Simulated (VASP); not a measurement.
# Moments of CaFe2As2 against U, part 2 of 2

How do the moments of CaFe2As2 change with U? The starting structure is a computed structure from the Materials Project. The reference starts from antiferromagnetic moments, in one pattern that fits into this cell.

VASP 6.6.1.

Results so far: PBEsol 2.03 μB on Fe; PBEsol+U (Fe d 1 eV) 2.51 μB on Fe.

## 4. Run with PBEsol+U (Fe d 2 eV) (continued)

Level of this step: PBEsol, DFT+U (Fe d 2 eV), spin-polarised from an antiferromagnetic start; plane waves and PAW (As, Fe, Ca_sv) (VASP).

From OUTCAR (step 4):

```text
  Total       -0.6693532     -0.7572259     -0.6571322     -0.0000000      0.0000000      0.0000000
  in kB      -12.0519604    -13.6341425    -11.8319170     -0.0000000      0.0000000      0.0000000
  external PRESSURE =     -12.5060066 kB  Pullay stress =       0.0000000 kB

 POSITION                                       TOTAL-FORCE (eV/Angst)
 -----------------------------------------------------------------------------------
      2.74400      2.74760      1.46072        -0.000000     -0.000000      1.049290
      2.74400      2.74760     10.34167        -0.000000     -0.000000     -1.049290
      4.11600      4.12141      8.85179        -0.000000     -0.000000     -0.000000
      1.37200      1.37380      2.95060         0.000000      0.000000      0.000000
      2.74400      2.74760      5.90119        -0.000000     -0.000000     -0.000000
 -----------------------------------------------------------------------------------
    total drift:                               -0.000000     -0.000000      0.000000

  FREE ENERGIE OF THE ION-ELECTRON SYSTEM (eV)
  ---------------------------------------------------
  free  energy   TOTEN  =       -29.0503859746 eV

  energy  without entropy=      -29.0514652532  energy(sigma->0) =      -29.05074573

 magnetization (x)
# of ion       s       p       d       tot
------------------------------------------
    1        0.000   0.000   0.000   0.000
    2        0.000   0.000   0.000   0.000
    3        0.038   0.053   2.714   2.804
    4       -0.038  -0.053  -2.714  -2.804
    5        0.000   0.000   0.000   0.000
--------------------------------------------------
tot          0.000   0.000   0.000   0.000

[... 2 parts as in an earlier step ...]

[... 1 further part left out ...]
[key lines of the parts left out:]
E-fermi :   5.4729
```

PBEsol+U (Fe d 2 eV): the moments inside the Fe spheres have a mean size of 2.80 μB, and the cell carries 0.00 μB, with no gap.

## 5. Run with PBEsol+U (Fe d 4 eV)

Against step 2 the input has LDAU = .TRUE., LDAUTYPE = 2, LDAUL = -1 2 -1, LDAUU = 0 4 0, LDAUJ = 0 0 0 and LDAUPRINT = 1.

INCAR

```
SYSTEM = CaFe2As2
PREC = Accurate
ENCUT = 400
EDIFF = 1E-07
NELM = 200
ISMEAR = 1
SIGMA = 0.15
LREAL = .FALSE.
ALGO = Normal
GGA = PS
NBANDS = 26
ISPIN = 2
MAGMOM = 0 0 3.6 -3.6 0
LDAU = .TRUE.
LDAUTYPE = 2
LDAUL = -1 2 -1
LDAUU = 0 4 0
LDAUJ = 0 0 0
LDAUPRINT = 1
LASPH = .TRUE.
LMAXMIX = 4
LORBIT = 11
LWAVE = .FALSE.
LCHARG = .FALSE.
KPAR = 8
```

POSCAR

```
CaFe2As2
1.0
    0.0000000000      2.7476037344      5.9011939204
    2.7440008356      0.0000000000      5.9011939204
    2.7440008356      2.7476037344      0.0000000000
As Fe Ca
2 2 1
Direct
    0.1237645000      0.1237645000      0.8762355000
    0.8762355000      0.8762355000      0.1237645000
    0.7500000000      0.7500000000      0.7500000000
    0.2500000000      0.2500000000      0.2500000000
    0.5000000000      0.5000000000      0.5000000000
```

KPOINTS

```
Automatic mesh
0
Gamma
8 8 8
0 0 0
```

The projector-augmented-wave data sets are As, Fe and Ca_sv (PBE family, release 64).

On the command line:

```bash
$ mpirun -np 8 vasp_std
```

Log:

```text
[... set-up lines as in an earlier step ...]
 entering main loop
       N       E                     dE             d eps       ncg     rms          rms(c)
DAV:   1     0.253173760090E+03    0.25317E+03   -0.13645E+04  9880   0.115E+03
DAV:   2    -0.919536730042E+01   -0.26237E+03   -0.25473E+03  9880   0.326E+02
DAV:   3    -0.293346780887E+02   -0.20139E+02   -0.19666E+02 15952   0.962E+01
DAV:   4    -0.302313155332E+02   -0.89664E+00   -0.88726E+00 14912   0.175E+01
[...]
DAV:  28    -0.264861120134E+02   -0.12404E-05   -0.10728E-05 13820   0.193E-02    0.118E-03
DAV:  29    -0.264861120778E+02   -0.64377E-07   -0.38914E-06 11520   0.126E-02    0.651E-04
DAV:  30    -0.264861120578E+02    0.19995E-07   -0.24373E-07  8046   0.445E-03
   1 F= -.26486112E+02 E0= -.26485965E+02  d E =-.440199E-03  mag=     0.0000
```

Elapsed: 2.5 min, on 8 MPI ranks of Intel Xeon 6975P-C (Granite Rapids), shared host; peak memory 3.4 GiB.

Parts of OUTCAR (step 5):

```text
  Total        1.2238109      1.2066215      1.9968387      0.0000000      0.0000000      0.0000000
  in kB       22.0351834     21.7256814     35.9538462      0.0000000      0.0000000      0.0000000
  external PRESSURE =      26.5715703 kB  Pullay stress =       0.0000000 kB

 POSITION                                       TOTAL-FORCE (eV/Angst)
 -----------------------------------------------------------------------------------
      2.74400      2.74760      1.46072        -0.000000      0.000000      0.599440
      2.74400      2.74760     10.34167        -0.000000      0.000000     -0.599440
      4.11600      4.12141      8.85179         0.000000      0.000000     -0.000000
      1.37200      1.37380      2.95060        -0.000000     -0.000000     -0.000000
      2.74400      2.74760      5.90119        -0.000000      0.000000     -0.000000
 -----------------------------------------------------------------------------------
    total drift:                               -0.000000     -0.000000      0.000000

  FREE ENERGIE OF THE ION-ELECTRON SYSTEM (eV)
  ---------------------------------------------------
  free  energy   TOTEN  =       -26.4861120578 eV

  energy  without entropy=      -26.4856718588  energy(sigma->0) =      -26.48596532

 magnetization (x)
# of ion       s       p       d       tot
------------------------------------------
    1        0.000   0.000   0.000   0.000
    2        0.000   0.000   0.000   0.000
    3        0.042   0.056   3.013   3.111
    4       -0.042  -0.056  -3.013  -3.111
    5        0.000   0.000   0.000   0.000
--------------------------------------------------
tot         -0.000   0.000   0.000  -0.000

[... 2 parts as in an earlier step ...]

[... 1 further part left out ...]
[key lines of the parts left out:]
E-fermi :   5.4136
```

PBEsol+U (Fe d 4 eV): the moments inside the Fe spheres have a mean size of 3.11 μB, and the cell carries 0.00 μB, with no gap.

## 6. The runs compared

```tsv
run	mean size of the moment on Fe (μB)	cell (μB)	gap on the mesh (eV)	core minutes
PBEsol	2.03	0.0	none	5.2
PBEsol+U (Fe d 1 eV)	2.51	0.0	none	7.07
PBEsol+U (Fe d 2 eV)	2.8	0.0	none	12.4
PBEsol+U (Fe d 4 eV)	3.11	0.0	none	20.3
```

Core minutes are wall time times ranks of the run shown, on a shared host.

## 7. What came out

| Quantity | Value |
| --- | --- |
| mean size of the moment on Fe, PBEsol | 2.03 μB |
| mean size of the moment on Fe, PBEsol+U (Fe d 1 eV) | 2.51 μB |
| mean size of the moment on Fe, PBEsol+U (Fe d 2 eV) | 2.80 μB |
| mean size of the moment on Fe, PBEsol+U (Fe d 4 eV) | 3.11 μB |

In order of rising U the Fe moment is 2.03, 2.51, 2.80, 3.11 μB, and no run opens a gap in this antiferromagnetic order. DFT+U can end in one of several states, and no search among them was made. Orbital moments aren't included. Moments are counted inside the PAW spheres, so the part between the atoms is missing from them. The magnetic order was set by hand and not searched for; longer or canted orders weren't tried. Another run with the same input but another start ends lower by 18 meV an atom, with moments of up to 2.4 μB and 4.9 μB a cell; so the state that PBEsol gives here isn't the lowest. Further runs on this material are not shown.

[Lines on the potential files, build, host, timing and source positions are cut from VASP's logs without a mark.]

[Logs are printed without paths, hosts, clocks, repeated set-up lines and the standing remarks that a program may print on its own settings, such as how far it seeks lower states.]

[Hosts, paths, dates, database ids (printed as entryN), source tags and the programs' standing remarks are cut or masked in the printed files.]
